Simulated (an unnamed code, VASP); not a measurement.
# In17Ga15As32 (In0.525Ga0.475As, zinc blende): VASP beside the unnamed code, part 2 of 2

Aim: how closely do two programs agree when they are given the same cell, functional and k mesh? The cell is invented: As first built, before any earlier steps moved the atoms or strained the cell (in the runner's words): 2x2x2 conventional cells of the InAs type (64 atoms: 15 Ga, 32 As, 17 In); In/Ga share their sites, the best of 600 random draws by like-pair counts in two shells; start lattice by linear mixing of the end members' cells; atoms moved at random by 0.02 A. It may not be a known or stable phase. Of the first pair: The structure shown is the start of the unnamed-code relaxation below; VASP solves that cell, so the two are compared at the walk's first step.

VASP 6.6.1 and the unnamed code.

So far: Set-up; the unnamed code: relaxation, PBE.

## 3. VASP: single point, PBE, start cell, pair 1

Level of this step: PBE; plane waves and PAW (Ga_d, As, In_d); invented cell (VASP).

The same cell, functional, mesh and smearing now go to VASP, with its own data sets.

Lines of VASP's logs that name or quote its potential files are left out.

Contents of INCAR:

```
SYSTEM = In17Ga15As32
PREC = Accurate
ENCUT = 400
EDIFF = 1E-06
NELM = 120
ISMEAR = -1
SIGMA = 0.01
LREAL = Auto
ALGO = Normal
GGA = PE
NBANDS = 336
LORBIT = 11
LWAVE = .FALSE.
LCHARG = .FALSE.
ISIF = 2
ISYM = 0
LASPH = .TRUE.
GGA_COMPAT = .FALSE.
EFERMI = MIDGAP
KPAR = 4
```

Contents of POSCAR:

```
In17Ga15As32
1.0
   11.7088100000      0.0000000000      0.0000000000
    0.0000000000     11.7088100000      0.0000000000
    0.0000000000      0.0000000000     11.7088100000
Ga As In
15 32 17
Direct
    0.0003501637      0.2471557742      0.2512381702
    0.9996660634      0.9998027127      0.4976936170
    0.9998881184      0.2497264880      0.7498883319
    0.2516139556      0.2523996888      0.5002216280
    0.2496069199      0.5019041218      0.2486589158
    0.9998539561      0.5003668178      0.5004095207
    0.4987868110      0.2495471359      0.2497435692
    0.7495210871      0.9976077842      0.2499997865
    0.4964893956      0.2493079997      0.7525956950
    0.7509132013      0.0002135144      0.7479069180
    0.5044919168      0.5011013075      0.9979664885
    0.7467881023      0.5012464973      0.2475998842
    0.7495808712      0.7499993595      0.0013323301
    0.7505117941      0.5018528783      0.7485132990
    0.7513316896      0.7514512576      0.5001789251
    0.1248803252      0.1294409936      0.3750936261
    0.1269215232      0.3755718984      0.1232319937
    0.3722239920      0.1241287543      0.1247692976
    0.3777668269      0.3736075656      0.3753071405
    0.1222498273      0.1269471449      0.8788168909
    0.1228391271      0.3705158765      0.6253325487
    0.3746324349      0.1253415163      0.6248628170
    0.3745897320      0.3758964404      0.8747515760
    0.1275791477      0.6226593480      0.3773483386
    0.1254098410      0.8743672500      0.1215580405
    0.3771092024      0.6231974043      0.1246497296
    0.3751277884      0.8750163339      0.3748971928
    0.1254696250      0.6246834648      0.8749736310
    0.1246668107      0.8733509212      0.6230009711
    0.3736075656      0.6223689683      0.6245980591
    0.3753925463      0.8759557974      0.8778091027
    0.6241112461      0.1260930872      0.3739833510
    0.6238294071      0.3730695092      0.1251963265
    0.8758362293      0.1238212935      0.1234967516
    0.8756568772      0.3733171859      0.3765967677
    0.6239489752      0.1271862811      0.8773393710
    0.6235817303      0.3782621804      0.6250507097
    0.8750504962      0.1264005480      0.6252215212
    0.8773308304      0.3760501708      0.8763230422
    0.6250507097      0.6235817303      0.3753840057
    0.6233169724      0.8739060588      0.1265030349
    0.8777322375      0.6266136354      0.1263834668
    0.8747088731      0.8768696392      0.3779718007
    0.6262122282      0.6245041127      0.8756397960
    0.6281765611      0.8747857383      0.6214978294
    0.8743416282      0.6248286547      0.6260072544
    0.8772966681      0.8760241220      0.8751273614
    0.9975565408      0.0039799091      0.9937730649
    0.2480866971      0.0012042214      0.2496581634
    0.2490005389      0.2495812982      0.0016995749
    0.2498972996      0.0023230371      0.7507765520
    0.9989571955      0.5014087683      0.0002562173
    0.0002220550      0.7484620555      0.2494190272
    0.2472326394      0.7469759950      0.0018789271
    0.9998966590      0.7484535149      0.7488207598
    0.2520239034      0.4994615166      0.7509559041
    0.2513919006      0.7532106166      0.4981633488
    0.5005290888      0.0011785997      0.0018618459
    0.7504093072      0.2491969722      0.0010334099
    0.4990259471      0.9993842244      0.4989917848
    0.7514085548      0.2495812982      0.5001960063
    0.4994273543      0.7536974295      0.2526986090
    0.4988124327      0.4994358949      0.4983597821
    0.5013233625      0.7500591435      0.7488122192
```

Contents of KPOINTS:

```
Points of the shifted mesh
8
Reciprocal
 0.2500000000  0.2500000000  0.2500000000 1
 0.2500000000  0.2500000000  0.7500000000 1
 0.2500000000  0.7500000000  0.2500000000 1
 0.2500000000  0.7500000000  0.7500000000 1
 0.7500000000  0.2500000000  0.2500000000 1
 0.7500000000  0.2500000000  0.7500000000 1
 0.7500000000  0.7500000000  0.2500000000 1
 0.7500000000  0.7500000000  0.7500000000 1
```

PAW data sets: Ga_d, As and In_d (PBE family, release 64).

On the command line:

```sh
> mpirun -np 8 vasp_std
```

Numbers of over 12 decimals in the logs are rounded to 6 here.

The program printed:

```text
[banner, memory and clock lines left out]
running    8 mpi-ranks, on    1 nodes
[...]
|                                                                             |
|           W    W    AA    RRRRR   N    N  II  N    N   GGGG   !!!           |
|           W    W   A  A   R    R  NN   N  II  NN   N  G    G  !!!           |
|           W    W  A    A  R    R  N N  N  II  N N  N  G       !!!           |
|           W WW W  AAAAAA  RRRRR   N  N N  II  N  N N  G  GGG   !            |
|           WW  WW  A    A  R   R   N   NN  II  N   NN  G    G                |
|           W    W  A    A  R    R  N    N  II  N    N   GGGG   !!!           |
|                                                                             |
|     For optimal performance we recommend to set                             |
|       NCORE = 2 up to number-of-cores-per-socket                            |
|     NCORE specifies how many cores store one orbital (NPAR=cpu/NCORE).      |
|     This setting can greatly improve the performance of VASP for DFT.       |
|     The default, NCORE=1 might be grossly inefficient on modern             |
|     multi-core architectures or massively parallel machines. Do your        |
|     Unfortunately you need to use the default for GW and RPA                |
|     calculations (for HF NCORE is supported but not extensively tested      |
|     yet).                                                                   |
|                                                                             |

 LDA part: xc-table for (Slater+PW92), standard interpolation
 POSCAR, INCAR and KPOINTS ok, starting setup
[...]
entering main loop
       N       E                     dE             d eps       ncg     rms          rms(c)
DAV:   1     0.661546517769E+04    0.66155E+04   -0.19998E+05  5376   0.184E+03
DAV:   2     0.134488972621E+04   -0.52706E+04   -0.51523E+04  5408   0.541E+02
DAV:   3    -0.479509379246E+02   -0.13928E+04   -0.13061E+04  6240   0.241E+02
DAV:   4    -0.239491106560E+03   -0.19154E+03   -0.18400E+03  6488   0.791E+01
[...]
DAV:  18    -0.249567290715E+03   -0.38307E-05   -0.51660E-06  4056   0.302E-02    0.186E-02
DAV:  19    -0.249567285864E+03    0.48514E-05   -0.46257E-05  6272   0.106E-01    0.139E-02
DAV:  20    -0.249567286051E+03   -0.18654E-06   -0.76540E-06  4696   0.131E-02
   1 F= -.24956729E+03 E0= -.24956729E+03  d E =0.000000E+00
```

OUTCAR, selected parts (step 3):

```text
  Total       49.8382279     50.1842608     49.4901820      2.0416543      1.1131995     -1.5907531
  in kB       49.7433349     50.0887089     49.3959517      2.0377670      1.1110800     -1.5877243
  external PRESSURE =      49.7426652 kB  Pullay stress =       0.0000000 kB

 POSITION                                       TOTAL-FORCE (eV/Angst)
 -----------------------------------------------------------------------------------
      0.00410      2.89390      2.94170        -0.079793      0.424906     -0.200918
     11.70490     11.70650      5.82740         0.116125      0.254825      0.289334
     11.70750      2.92400      8.78030        -0.124357     -0.034134      0.119453
      2.94610      2.95530      5.85700        -0.076114     -0.063247     -0.008403
      2.92260      5.87670      2.91150         0.152990     -0.370993      0.089697
     11.70710      5.85870      5.85920        -0.021868     -0.252571      0.004072
      5.84020      2.92190      2.92420        -0.034952     -0.105736     -0.059830
      8.77600     11.68080      2.92720         0.009614      0.226167      0.013420
      5.81330      2.91910      8.81200         0.322523      0.222518     -0.202830
      8.79230      0.00250      8.75710        -0.046167      0.063589      0.194902
      5.90700      5.86730     11.68500        -0.247441     -0.269688      0.187695
      8.74400      5.86900      2.89910         0.318070     -0.163192      0.180449
      8.77670      8.78160      0.01560         0.139041      0.043453      0.003066
      8.78760      5.87610      8.76420        -0.023284     -0.333889      0.178721
[...]
-----------------------------------------------------------------------------------
    total drift:                               -0.012094      0.049673     -0.000932

  FREE ENERGIE OF THE ION-ELECTRON SYSTEM (eV)
  ---------------------------------------------------
  free  energy   TOTEN  =      -249.5672860506 eV

  energy  without entropy=     -249.5672860506  energy(sigma->0) =     -249.56728605

[... 2 further parts left out ...]
```

The run ends at a pressure of 4.97 GPa, with forces up to 2.0 eV/Å.

## 4. Comparison

Known differences besides the potentials themselves: the data sets hold 896 valence electrons in the unnamed code (on its default PAW (the set named soft_2) files) and 576 in VASP; the cutoff is 420 eV in the unnamed code and 400 eV in VASP (PREC = Accurate, projectors in real space). Total energies have different zeros and are not compared.

Forces on 10 of the 64 atoms, those with the largest forces and the largest differences (eV/Å; atoms numbered as in POSCAR):

```csv
atom,"unnamed code x, y, z","VASP x, y, z"
As17,"-0.383, 0.138, 1.758","-0.392, 0.138, 1.762"
As20,"-0.127, 0.877, -1.498","-0.118, 0.875, -1.500"
As28,"-0.101, -0.102, -0.188","-0.094, -0.111, -0.188"
As29,"-0.669, 1.100, -0.437","-0.669, 1.108, -0.427"
As34,"-0.107, -0.039, 1.794","-0.111, -0.036, 1.799"
As35,"0.700, 1.039, -1.109","0.697, 1.047, -1.117"
As36,"0.033, -0.268, -1.765","0.031, -0.271, -1.767"
As41,"1.674, 0.135, -0.213","1.680, 0.138, -0.221"
As42,"-1.994, -0.229, -0.215","-1.998, -0.233, -0.216"
As47,"-1.899, -0.380, -0.297","-1.904, -0.390, -0.300"
```

The forces differ by 3.6 meV/Å r.m.s., which is 0.6 % of the r.m.s. force of 0.591 eV/Å (both taken over all components).

## 5. The unnamed code: relaxation, PBE

This run makes the geometry at which the two programs are then compared. The cell compared in this pair holds 1709.64 Å³, against 1605.23 Å³ for the pair before.

The structure compared here is the end of the unnamed-code relaxation.

This is the run of step 2 again, met here at its other cell.

## 6. VASP: single point, PBE, relaxed cell, pair 2

The same cell, functional, mesh and smearing now go to VASP, with its own data sets.

Edit INCAR of step 3 so:

```diff
@@ -2,3 +2,3 @@
 PREC = Accurate
-ENCUT = 400
+ENCUT = 500
 EDIFF = 1E-06
```

Contents of POSCAR:

```
In17Ga15As32
1.0
   11.9630320000     -0.0016260000      0.0022770000
   -0.0016260000     11.9468210000      0.0010450000
    0.0022770000      0.0010450000     11.9622240000
Ga As In
15 32 17
Direct
    0.9989400000      0.2525700000      0.2570400000
    0.9949700000      0.0045000000      0.5008000000
    0.9973000000      0.2500700000      0.7431900000
    0.2450800000      0.2523500000      0.4985300000
    0.2492800000      0.4917600000      0.2521700000
    0.9972300000      0.4955900000      0.4965700000
    0.4999800000      0.2538400000      0.2501600000
    0.7523900000      0.0017100000      0.2523700000
    0.5032300000      0.2530700000      0.7493800000
    0.7517300000      0.9987700000      0.7476400000
    0.5050800000      0.4969600000      0.0036700000
    0.7498900000      0.5014200000      0.2502500000
    0.7480000000      0.7480200000      0.0008400000
    0.7506000000      0.4992800000      0.7499200000
    0.7550400000      0.7501300000      0.5000700000
    0.1158700000      0.1317300000      0.3837100000
    0.1222400000      0.3728600000      0.1368700000
    0.3832100000      0.1312500000      0.1304300000
    0.3693800000      0.3672700000      0.3713000000
    0.1167700000      0.1359000000      0.8703700000
    0.1168600000      0.3695200000      0.6173300000
    0.3760500000      0.1423100000      0.6227200000
    0.3902700000      0.3753300000      0.8762100000
    0.1236200000      0.6102900000      0.3740800000
    0.1239300000      0.8753000000      0.1260900000
    0.3760500000      0.6085400000      0.1272500000
    0.3767900000      0.8741700000      0.3745300000
    0.1228400000      0.6239800000      0.8730000000
    0.1160800000      0.8824000000      0.6168600000
    0.3763300000      0.6257000000      0.6245800000
    0.3752900000      0.8769700000      0.8740200000
    0.6259800000      0.1285400000      0.3624200000
    0.6212400000      0.3807000000      0.1333300000
    0.8751500000      0.1289800000      0.1391300000
    0.8777200000      0.3814400000      0.3685300000
    0.6270300000      0.1252000000      0.8599100000
    0.6267200000      0.3752800000      0.6351100000
    0.8788200000      0.1191100000      0.6304100000
    0.8756800000      0.3737900000      0.8614300000
    0.6391600000      0.6245900000      0.3773400000
    0.6394600000      0.8758900000      0.1251600000
    0.8622100000      0.6248800000      0.1244500000
    0.8697500000      0.8829800000      0.3826700000
    0.6327500000      0.6169200000      0.8837000000
    0.6386100000      0.8745900000      0.6232800000
    0.8690300000      0.6162400000      0.6166100000
    0.8604000000      0.8739600000      0.8760800000
    0.9938500000      0.0026600000      0.0000700000
    0.2476800000      0.0064700000      0.2542400000
    0.2524600000      0.2541800000      0.0016700000
    0.2477400000      0.0075700000      0.7456600000
    0.9960700000      0.4973900000      0.0015500000
    0.9945300000      0.7483400000      0.2541100000
    0.2527800000      0.7453100000      0.0025200000
    0.9918600000      0.7500700000      0.7456500000
    0.2504200000      0.4935600000      0.7480500000
    0.2451100000      0.7480700000      0.4975600000
    0.5069200000      0.0020800000      0.9993400000
    0.7485300000      0.2517600000      0.9996400000
    0.5038600000      0.0046300000      0.5001900000
    0.7530300000      0.2503300000      0.4999200000
    0.5060600000      0.7457600000      0.2478500000
    0.5018100000      0.4966800000      0.4977500000
    0.5085000000      0.7481700000      0.7527900000
```

KPOINTS is that of step 3.

On the command line:

```sh
> mpirun -np 8 vasp_std
```

The program printed:

```text
[banner, memory and clock lines left out]
running    8 mpi-ranks, on    1 nodes
[...]
[... a notice as in an earlier step ...]

 LDA part: xc-table for (Slater+PW92), standard interpolation
 POSCAR, INCAR and KPOINTS ok, starting setup
[...]
entering main loop
       N       E                     dE             d eps       ncg     rms          rms(c)
DAV:   1     0.716849908776E+04    0.71685E+04   -0.22529E+05  5376   0.207E+03
DAV:   2     0.152624669858E+04   -0.56423E+04   -0.55132E+04  5376   0.603E+02
DAV:   3    -0.174998415220E+02   -0.15437E+04   -0.14560E+04  6224   0.259E+02
DAV:   4    -0.238922848336E+03   -0.22142E+03   -0.21111E+03  6392   0.861E+01
[...]
DAV:  15    -0.254320622814E+03   -0.20232E-04   -0.33624E-04  7760   0.618E-02    0.148E-02
DAV:  16    -0.254320631294E+03   -0.84807E-05   -0.86293E-05  6240   0.267E-02    0.138E-02
DAV:  17    -0.254320631412E+03   -0.11767E-06   -0.56359E-06  4328   0.180E-02
   1 F= -.25432063E+03 E0= -.25432063E+03  d E =0.000000E+00
```

Hardware: 8 MPI ranks of AMD EPYC 7R13 (Zen 3), shared host.

Parts of OUTCAR (step 6):

```text
  Total        0.8131002      0.8216437      0.7865946     -0.0039343     -0.0125478     -0.0152158
  in kB        0.7619897      0.7699962      0.7371503     -0.0036870     -0.0117591     -0.0142594
  external PRESSURE =       0.7563787 kB  Pullay stress =       0.0000000 kB

 POSITION                                       TOTAL-FORCE (eV/Angst)
 -----------------------------------------------------------------------------------
     11.95053      3.01605      3.07731         0.005654      0.001119      0.002532
     11.90399      0.05267      5.99295         0.001598      0.000527     -0.000687
     11.93202      2.98670      8.89274         0.001044      0.000517     -0.000845
      2.93262      3.01490      5.96435        -0.001985      0.001291     -0.003486
      2.98192      5.87483      3.01760         0.000895      0.001837      0.001539
     11.93022      5.91962      5.94287         0.002308     -0.001787      0.000465
      5.98143      3.03203      2.99387        -0.001976      0.002050     -0.002078
      9.00144      0.01947      3.02062         0.001539     -0.004306      0.001470
      6.02145      3.02335      8.96566        -0.001475     -0.003060      0.002291
      8.99305     11.93169      8.94619         0.000485     -0.000598      0.001873
      6.04149      5.93627      0.04557        -0.002972     -0.000839     -0.001115
      8.97071      5.98942      2.99578         0.002007      0.000839     -0.003806
      8.94713      8.93525      0.01253         0.001333     -0.001808     -0.002243
      8.98035      5.96437      8.97294        -0.002584      0.004700     -0.000585
[...]
-----------------------------------------------------------------------------------
    total drift:                                0.003017      0.012607     -0.012288

  FREE ENERGIE OF THE ION-ELECTRON SYSTEM (eV)
  ---------------------------------------------------
  free  energy   TOTEN  =      -254.3206314120 eV

  energy  without entropy=     -254.3206314120  energy(sigma->0) =     -254.32063141

[... 1 part as in an earlier step ...]

[... 1 further part left out ...]
```

The run ends at a pressure of 0.08 GPa, with forces up to 0.013 eV/Å.

## 7. Comparison

What differs besides the data sets and the points named for the pairs above, as far as they apply: the data sets hold 896 valence electrons in the unnamed code (on its default PAW (the set named soft_2) files) and 576 in VASP; the cutoff is 420 eV in the unnamed code and 500 eV in VASP (PREC = Accurate, projectors in real space). Total energies have different zeros and are not compared.

The two programs side by side:

```csv
quantity,unnamed code,VASP,difference
pressure (GPa),0.01,0.08,-0.07
gap on the k mesh (eV),1.010,1.007,+0.003
```

The largest component of a force difference here is 10 meV/Å. A gap on the mesh is an upper bound, since the band edges may lie between its points.

## 8. What came out

| Item | Value |
| --- | --- |
| r.m.s. force difference (single point, PBE, start cell, pair 1) | 0.61 % of the r.m.s. force |
| difference in gap on the k mesh (single point, PBE, relaxed cell, pair 2) | 0.0033 eV |

What this shows: The r.m.s. force difference is 0.61 % of the r.m.s. force (single point, PBE, start cell, pair 1), within the 3 % picked in this series as the mark of a large difference. The data sets hold unlike numbers of valence electrons (896 in the unnamed code and 576 in VASP), so part of the differences may come from the potentials. How closely two codes agree says nothing of how well the functional describes the real material.

[Lines on the potential files, build, host, timing and source positions are cut from VASP's logs without a mark.]

[Logs are printed without paths, hosts, clocks, repeated set-up lines and the standing remarks that a program may print on its own settings, such as how far it seeks lower states.]

[Hosts, paths, dates, database ids (printed as entryN), source tags and the programs' standing remarks are cut or masked in the printed files.]

[VASP runs that did not converge can be left out without a line of their own.]
